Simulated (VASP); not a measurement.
# YTiGe (P4/nmm) in VASP: further runs

YTiGe is run at these levels: PBEsol; tasks: single point.

Everything below comes from runs of VASP 6.6.1. Logs are shortened: lines on timing, memory, paths and dates and some standing lists are left out, and cuts for length are marked.

## (1) The cell of the first run

The structure is tetragonal, space group P4/nmm (No. 129). The conventional cell has a = 4.049 Å, b = 4.049 Å, c = 7.630 Å, α = 90.00°, β = 90.00°, γ = 90.00°. Within 4.1 Å of Y (site symmetry 4mm) lie 5 Ge at 2.94 to 3.06 Å and 4 Ti at 3.30 Å and 8 Y at 3.74 to 4.05 Å. Within 3.7 Å of Ti (site symmetry -4m2) lie 4 Ge at 2.82 Å and 4 Ti at 2.86 Å and 4 Y at 3.30 Å. Ge (site symmetry 4mm) has 4 Ti at 2.82 Å and 5 Y at 2.94 to 3.06 Å within 3.7 Å.

## (2) Single point, PBEsol

INCAR

```
SYSTEM = YTiGe
PREC = Accurate
ENCUT = 520
EDIFF = 1E-6
ISMEAR = 1
SIGMA = 0.5
LREAL = .False.
LASPH = .True.
NELM = 100
ALGO = Normal
ISIF = 2
LWAVE = .False.
LCHARG = .False.
GGA = PS
NBANDS = 46
```

KPOINTS

```
Automatic mesh
0
Gamma
  7 7 4
  0 0 0.5
```

POSCAR

```
YTiGe
1.0
    4.0490000000      0.0000000000      0.0000000000
    0.0000000000      4.0490000000      0.0000000000
    0.0000000000      0.0000000000      7.6300000000
Y Ti Ge
2 2 2
Direct
    0.5000000000      0.0000000000      0.6580000000
    0.0000000000      0.5000000000      0.3420000000
    0.0000000000      0.0000000000      0.0000000000
    0.5000000000      0.5000000000      0.0000000000
    0.5000000000      0.0000000000      0.2570000000
    0.0000000000      0.5000000000      0.7430000000
```

Potentials or basis: VASP PAW PBE potentials, release 64 (Y_sv, Ti_sv, Ge_d).

Command:

```bash
$ cat potpaw_PBE.64/Y_sv/POTCAR potpaw_PBE.64/Ti_sv/POTCAR potpaw_PBE.64/Ge_d/POTCAR > POTCAR
$ mpirun -np 1 vasp_std > vasp.out
```

OUTCAR:

```text
SYSTEM = YTiGe
   PREC = Accurate
   ENCUT = 520
   EDIFF = 1E-6
   ISMEAR = 1
   LREAL = .False.
   LASPH = .True.
   NELM = 100
   ISIF = 2
   GGA = PS

 ion  position               nearest neighbor table
   1  0.500  0.000  0.658-   6 2.94   6 2.94   6 2.94   6 2.94   5 3.06   3 3.30   3 3.30   4 3.30
                             4 3.30   2 3.74   2 3.74   2 3.74   2 3.74
   2  0.000  0.500  0.342-   5 2.94   5 2.94   5 2.94   5 2.94   6 3.06   3 3.30   4 3.30   4 3.30
                             3 3.30   1 3.74   1 3.74   1 3.74   1 3.74
   3  0.000  0.000  0.000-   5 2.82   6 2.82   6 2.82   5 2.82   4 2.86   4 2.86   4 2.86   4 2.86
                             1 3.30   2 3.30   2 3.30   1 3.30
   4  0.500  0.500  0.000-   5 2.82   6 2.82   5 2.82   6 2.82   3 2.86   3 2.86   3 2.86   3 2.86
                             2 3.30   1 3.30   2 3.30   1 3.30
   5  0.500  0.000  0.257-   3 2.82   4 2.82   4 2.82   3 2.82   2 2.94   2 2.94   2 2.94   2 2.94
                             1 3.06
   6  0.000  0.500  0.743-   3 2.82   4 2.82   3 2.82   4 2.82   1 2.94   1 2.94   1 2.94   1 2.94
                             2 3.06

  LATTYP: Found a simple tetragonal cell.
 ALAT       =     4.0490000000
 C/A-ratio  =     1.8844159052

  Lattice vectors:

 A1 = (   4.0490000000,   0.0000000000,   0.0000000000)
 A2 = (   0.0000000000,   4.0490000000,   0.0000000000)
 A3 = (   0.0000000000,   0.0000000000,   7.6300000000)

Analysis of symmetry for initial positions (statically):
=====================================================================
 Subroutine PRICEL returns:
 Original cell was already a primitive cell.

 Routine SETGRP: Setting up the symmetry group for a
 simple tetragonal supercell.

 Subroutine GETGRP returns: Found 16 space group operations
 (whereof  8 operations were pure point group operations)
 out of a pool of 16 trial point group operations.

The static configuration has the point symmetry D_2d.
 The point group associated with its full space group is D_4h.

Analysis of symmetry for dynamics (positions and initial velocities):
=====================================================================
 Subroutine PRICEL returns:
 Original cell was already a primitive cell.

 Routine SETGRP: Setting up the symmetry group for a
 simple tetragonal supercell.

 Subroutine GETGRP returns: Found 16 space group operations
 (whereof  8 operations were pure point group operations)
 out of a pool of 16 trial point group operations.

The dynamic configuration has the point symmetry D_2d.
 The point group associated with its full space group is D_4h.

 Subroutine INISYM returns: Found 16 space group operations
 (whereof  8 operations are pure point group operations),
 and found     1 'primitive' translations

----------------------------------------------------------------------------------------

                                     Primitive cell

  volume of cell :     125.0893

  direct lattice vectors                    reciprocal lattice vectors
     4.049000000  0.000000000  0.000000000     0.246974562  0.000000000  0.000000000
     0.000000000  4.049000000  0.000000000     0.000000000  0.246974562  0.000000000
     0.000000000  0.000000000  7.630000000     0.000000000  0.000000000  0.131061599

  length of vectors
     4.049000000  4.049000000  7.630000000     0.246974562  0.246974562  0.131061599

  position of ions in fractional coordinates (direct lattice)
     0.500000000  0.000000000  0.658000000
     0.000000000  0.500000000  0.342000000
     0.000000000  0.000000000  0.000000000
     0.500000000  0.500000000  0.000000000
     0.500000000  0.000000000  0.257000000
     0.000000000  0.500000000  0.743000000

  ion indices of the primitive-cell ions
   primitive index   ion index
                 1           1
                 2           2
                 3           3
                 4           4
                 5           5
                 6           6

----------------------------------------------------------------------------------------

 KPOINTS: Automatic mesh

Automatic generation of k-mesh.
 Grid dimensions read from file:
 generate k-points for:    7    7    4

 Generating k-lattice:

  Cartesian coordinates                     Fractional coordinates (reciprocal lattice)
     0.035282080  0.000000000  0.000000000     0.142857143  0.000000000  0.000000000
     0.000000000  0.035282080  0.000000000     0.000000000  0.142857143  0.000000000
     0.000000000  0.000000000  0.032765400     0.000000000  0.000000000  0.250000000

  Length of vectors
     0.035282080  0.035282080  0.032765400

  Shift w.r.t. Gamma in fractional coordinates (k-lattice)
     0.000000000  0.000000000  0.500000000

 Subroutine IBZKPT returns following result:
 ===========================================

 Found     20 irreducible k-points:

 Following reciprocal coordinates:
            Coordinates               Weight
  0.000000  0.000000  0.125000      2.000000
  0.142857  0.000000  0.125000      8.000000
  0.285714  0.000000  0.125000      8.000000
  0.428571  0.000000  0.125000      8.000000
  0.142857  0.142857  0.125000      8.000000
  0.285714  0.142857  0.125000     16.000000
[... 12 lines left out ...]
  0.428571  0.285714  0.375000     16.000000
  0.428571  0.428571  0.375000      8.000000
   k-points           NKPTS =     20   k-points in BZ     NKDIM =     20   number of bands    NBANDS=     46
   number of dos      NEDOS =    301   number of ions     NIONS =      6
   total plane-waves  NPLWV =  54000
   dimension x,y,z NGX =    30 NGY =   30 NGZ =   60
   dimension x,y,z NGXF=    60 NGYF=   60 NGZF=  120
   ions per type =               2   2   2
   NGX,Y,Z   is equivalent  to a cutoff of  12.32, 12.32, 13.07 a.u.
   NGXF,Y,Z  is equivalent  to a cutoff of  24.64, 24.64, 26.15 a.u.
 SYSTEM =  YTiGe
   PREC   = accura    normal or accurate (medium, high low for compatibility)
   ISTART =      0    job   : 0-new  1-cont  2-samecut
   ICHARG =      2    charge: 1-file 2-atom 10-const
   ISPIN  =      1    spin polarized calculation?
   LNONCOLLINEAR =      F non collinear calculations
   LSORBIT =      F    spin-orbit coupling
   LASPH  =      T    aspherical Exc in radial PAW
   ENCUT  =  520.0 eV  38.22 Ry    6.18 a.u.   7.53  7.53 14.19*2*pi/ulx,y,z
   NELM   =    100;   NELMIN=  2; NELMDL= -5     # of ELM steps
   EDIFF  = 0.1E-05   stopping-criterion for ELM
   LREAL  =      F    real-space projection
   EDIFFG = 0.1E-04   stopping-criterion for IOM
   NSW    =      0    number of steps for IOM
   IBRION =     -1    ionic relax: 0-MD 1-quasi-New 2-CG
   NFREE  =      0    steps in history (QN), initial steepest desc. (CG)
   ISIF   =      2    stress and relaxation
   ISYM   =      2    0-nonsym 1-usesym 2-fastsym
   POTIM  = 0.5000    time-step for ionic-motion
   TEBEG  =    0.0;   TEEND  =   0.0 temperature during run
   PSTRESS=    0.0 pullay stress
   NELECT =      74.0000    total number of electrons
   NUPDOWN=      -1.0000    fix difference up-down
   EMIN   =  10.00;   EMAX   =-10.00  energy-range for DOS
   EFERMI =   0.00;   METHOD = LEGACY
   ISMEAR =     1;   SIGMA  =   0.50  broadening in eV -4-tet -1-fermi 0-gaus
   EFERMI_NEDOS =   21; number of points for ismear=-14 and -15
   IALGO  =     38    algorithm
   IMIX   =      4    mixing-type and parameters
     AMIX     =   0.40;   BMIX     =  1.00
     AMIX_MAG =   1.60;   BMIX_MAG =  1.00
  volume/ion in A,a.u.               =      20.85       140.69
  Fermi-wavevector in a.u.,A,eV,Ry     =   1.374291  2.597033 25.696994  1.888676
  Thomas-Fermi vector in A             =   2.499731
   LORBIT       =      0    0 simple, 1 ext, 2 COOP (PROOUT), +10 PAW based schemes
   GGA     = PS    functional components
   LHFCALC =     F    Hartree Fock is set to
   AEXX    =    0.0000 exact exchange contribution
   IVDW    =     0    specifies the selected vdW correction
   LEPSILON=     F    determine dielectric tensor
   LRPA    =     F    only Hartree local field effects (RPA)
 non-spin polarized calculation
 Methfessel and Paxton  Order N= 1 SIGMA  =   0.50
  energy-cutoff  :      520.00
  volume of cell :      125.09
 maximum number of plane-waves:      3393
 NGX is ok and might be reduce to    30
   NGX = 15   NGY = 15   NGZ = 29

 number of electron      73.9999967 magnetization

 Free energy of the ion-electron system (eV)
  ---------------------------------------------------
  ext. energy  EPLUGINS =         0.00000000
  ---------------------------------------------------
  free energy    TOTEN  =       -44.63054786 eV

  energy without entropy =      -44.62634785  energy(sigma->0) =      -44.62914786

 E-fermi :   5.6667     XC(G=0): -11.0221

 val. band max:        5.6664002412   @ k =   0.2857   0.2857   0.3750
 cond. band min:       5.7092647907   @ k =   0.4286   0.2857   0.3750
 fundamental gap:      0.0428645495
 Fermi energy:         5.6667126335

 k-point     1 :       0.0000    0.0000    0.1250
  band No.  band energies     occupation
      1     -50.8389      2.00000
      2     -50.7413      2.00000
      3     -36.3471      2.00000
      4     -36.3201      2.00000
      5     -27.3001      2.00000
      6     -27.3001      2.00000
[... 38 lines left out ...]
     45       8.2529     -0.00000
     46       8.3311     -0.00000

 k-point     2 :       0.1429    0.0000    0.1250
  band No.  band energies     occupation
      1     -50.8341      2.00000
      2     -50.7461      2.00000
      3     -36.3447      2.00000
      4     -36.3204      2.00000
      5     -27.2849      2.00000
      6     -27.2828      2.00000
[... 38 lines left out ...]
     45       8.1229     -0.00000
     46       8.2851     -0.00000

 k-point     3 :       0.2857    0.0000    0.1250
  band No.  band energies     occupation
      1     -50.8204      2.00000
      2     -50.7595      2.00000
      3     -36.3387      2.00000
      4     -36.3219      2.00000
      5     -27.2410      2.00000
      6     -27.2338      2.00000
[... 822 lines left out ...]
     45       8.1733     -0.00000
     46       8.6466     -0.00000

 k-point    20 :       0.4286    0.4286    0.3750
  band No.  band energies     occupation
      1     -50.7917      2.00000
      2     -50.7869      2.00000
      3     -36.3245      2.00000
      4     -36.3232      2.00000
      5     -27.3543      2.00000
      6     -27.3370      2.00000
[... 38 lines left out ...]
     45       8.6303     -0.00000
     46       9.1141     -0.00000

------------------------ aborting loop because EDIFF is reached ----------------------------------------

  FORCE on cell =-STRESS in cart. coord.  units (eV):
  Direction    XX          YY          ZZ          XY          YZ          ZX
  --------------------------------------------------------------------------------------
  -------------------------------------------------------------------------------------
  Total       -2.2765064     -2.2765064     -2.0250326      0.0000000      0.0000000      0.0000000
  in kB      -29.1581091    -29.1581091    -25.9371655      0.0000000      0.0000000      0.0000000
  external PRESSURE =     -28.0844613 kB  Pullay stress =       0.0000000 kB

 VOLUME and BASIS-vectors are now :
 -----------------------------------------------------------------------------
  energy-cutoff  :      520.00
  volume of cell :      125.09
      direct lattice vectors                 reciprocal lattice vectors
     4.049000000  0.000000000  0.000000000     0.246974562  0.000000000  0.000000000
     0.000000000  4.049000000  0.000000000     0.000000000  0.246974562  0.000000000
     0.000000000  0.000000000  7.630000000     0.000000000  0.000000000  0.131061599

 POSITION                                       TOTAL-FORCE (eV/Angst)
 -----------------------------------------------------------------------------------
      2.02450      0.00000      5.02054        -0.000000     -0.000000     -0.005533
      0.00000      2.02450      2.60946        -0.000000      0.000000      0.005533
      0.00000      0.00000      0.00000        -0.000000      0.000000      0.000000
      2.02450      2.02450      0.00000        -0.000000     -0.000000      0.000000
      2.02450      0.00000      1.96091         0.000000      0.000000     -0.707356
      0.00000      2.02450      5.66909        -0.000000      0.000000      0.707356
 -----------------------------------------------------------------------------------
    total drift:                                0.000000      0.000000     -0.000000

  FREE ENERGIE OF THE ION-ELECTRON SYSTEM (eV)
  ---------------------------------------------------
  free  energy   TOTEN  =       -44.6305478637 eV

  energy  without entropy=      -44.6263478505  energy(sigma->0) =      -44.62914786
```

It took 3.1 min on 1 thread of Intel Xeon 8259CL, shared host; peak memory 0.3 GiB.

What came out:

- Free energy: -44.6305 eV
- Pressure: -2.8 GPa
- Largest force: 0.707 eV/Å
- Band gap on the k mesh: zero (bands 37 and 38 overlap by 0.50 eV)

Forces in eV/Å, atoms in the order of the input:
```
Y    0.000  0.000 -0.006
Y    0.000  0.000  0.006
Ti   0.000  0.000  0.000
Ti   0.000  0.000  0.000
Ge   0.000  0.000 -0.707
Ge   0.000  0.000  0.707
```

Stress tensor (GPa, compression positive):
```
-2.92  0.00  0.00
 0.00 -2.92  0.00
 0.00  0.00 -2.59
```

Caveat: the PAW data sets were made with another functional, which shifts forces and pressure a little.

## (3) Single point, PBEsol

INCAR

```
ALGO = Normal ; EDIFF = 1E-6
ENCUT = 520 ; GGA = PS
ISIF = 2 ; ISMEAR = 1
LASPH = True ; LCHARG = False
LREAL = False ; LWAVE = False
NBANDS = 46 ; NELM = 80
PREC = Accurate ; SIGMA = 0.3
```

KPOINTS is that of step 2.

POSCAR is that of step 2.

Potentials or basis: VASP PAW PBE potentials, release 64 (Y_sv, Ti_sv, Ge_d).

Command:

```bash
$ cat potpaw_PBE.64/Y_sv/POTCAR potpaw_PBE.64/Ti_sv/POTCAR potpaw_PBE.64/Ge_d/POTCAR > POTCAR
$ mpirun -np 1 vasp_std > vasp.out
```

OUTCAR:

```text
EDIFF = 1E-6
   ENCUT = 520
   GGA = PS
   ISIF = 2
   ISMEAR = 1
   LASPH = True
   LREAL = False
   NELM = 80
   PREC = Accurate

 ion  position               nearest neighbor table
   1  0.500  0.000  0.658-   6 2.94   6 2.94   6 2.94   6 2.94   5 3.06   3 3.30   3 3.30   4 3.30
                             4 3.30   2 3.74   2 3.74   2 3.74   2 3.74
   2  0.000  0.500  0.342-   5 2.94   5 2.94   5 2.94   5 2.94   6 3.06   3 3.30   4 3.30   4 3.30
[... 1192 lines left out ...]
  -------------------------------------------------------------------------------------
  Total       -2.2494907     -2.2494907     -2.0625600      0.0000000      0.0000000      0.0000000
  in kB      -28.8120857    -28.8120857    -26.4178266      0.0000000      0.0000000      0.0000000
  external PRESSURE =     -28.0139994 kB  Pullay stress =       0.0000000 kB

 VOLUME and BASIS-vectors are now :
 -----------------------------------------------------------------------------
  energy-cutoff  :      520.00
  volume of cell :      125.09
      direct lattice vectors                 reciprocal lattice vectors
     4.049000000  0.000000000  0.000000000     0.246974562  0.000000000  0.000000000
     0.000000000  4.049000000  0.000000000     0.000000000  0.246974562  0.000000000
     0.000000000  0.000000000  7.630000000     0.000000000  0.000000000  0.131061599

 POSITION                                       TOTAL-FORCE (eV/Angst)
 -----------------------------------------------------------------------------------
      2.02450      0.00000      5.02054        -0.000000      0.000000      0.036070
      0.00000      2.02450      2.60946        -0.000000     -0.000000     -0.036070
      0.00000      0.00000      0.00000        -0.000000     -0.000000      0.000000
      2.02450      2.02450      0.00000        -0.000000      0.000000      0.000000
      2.02450      0.00000      1.96091         0.000000     -0.000000     -0.688078
      0.00000      2.02450      5.66909        -0.000000      0.000000      0.688078
 -----------------------------------------------------------------------------------
    total drift:                                0.000000      0.000000     -0.000000

  FREE ENERGIE OF THE ION-ELECTRON SYSTEM (eV)
  ---------------------------------------------------
  free  energy   TOTEN  =       -44.6390312560 eV

  energy  without entropy=      -44.6531473653  energy(sigma->0) =      -44.64373663
```

Run time: 4.2 min. Hardware: 1 thread of Intel Xeon 8259CL, shared host; peak memory 0.3 GiB.

Results:

```
Free energy            : -44.6390 eV
Pressure               : -2.8 GPa
Largest force          : 0.688 eV/Å
Band gap on the k mesh : zero (bands 37 and 38 overlap by 0.50 eV)
```

Forces on the atoms (eV/Å):
```
Y    0.000  0.000  0.036
Y    0.000  0.000 -0.036
Ti   0.000  0.000  0.000
Ti   0.000  0.000  0.000
Ge   0.000  0.000 -0.688
Ge   0.000  0.000  0.688
```

Caveat: the PAW data sets were made with another functional, which shifts forces and pressure a little.

The gap in the log of VASP goes by the Fermi energy; the results here count the filled bands.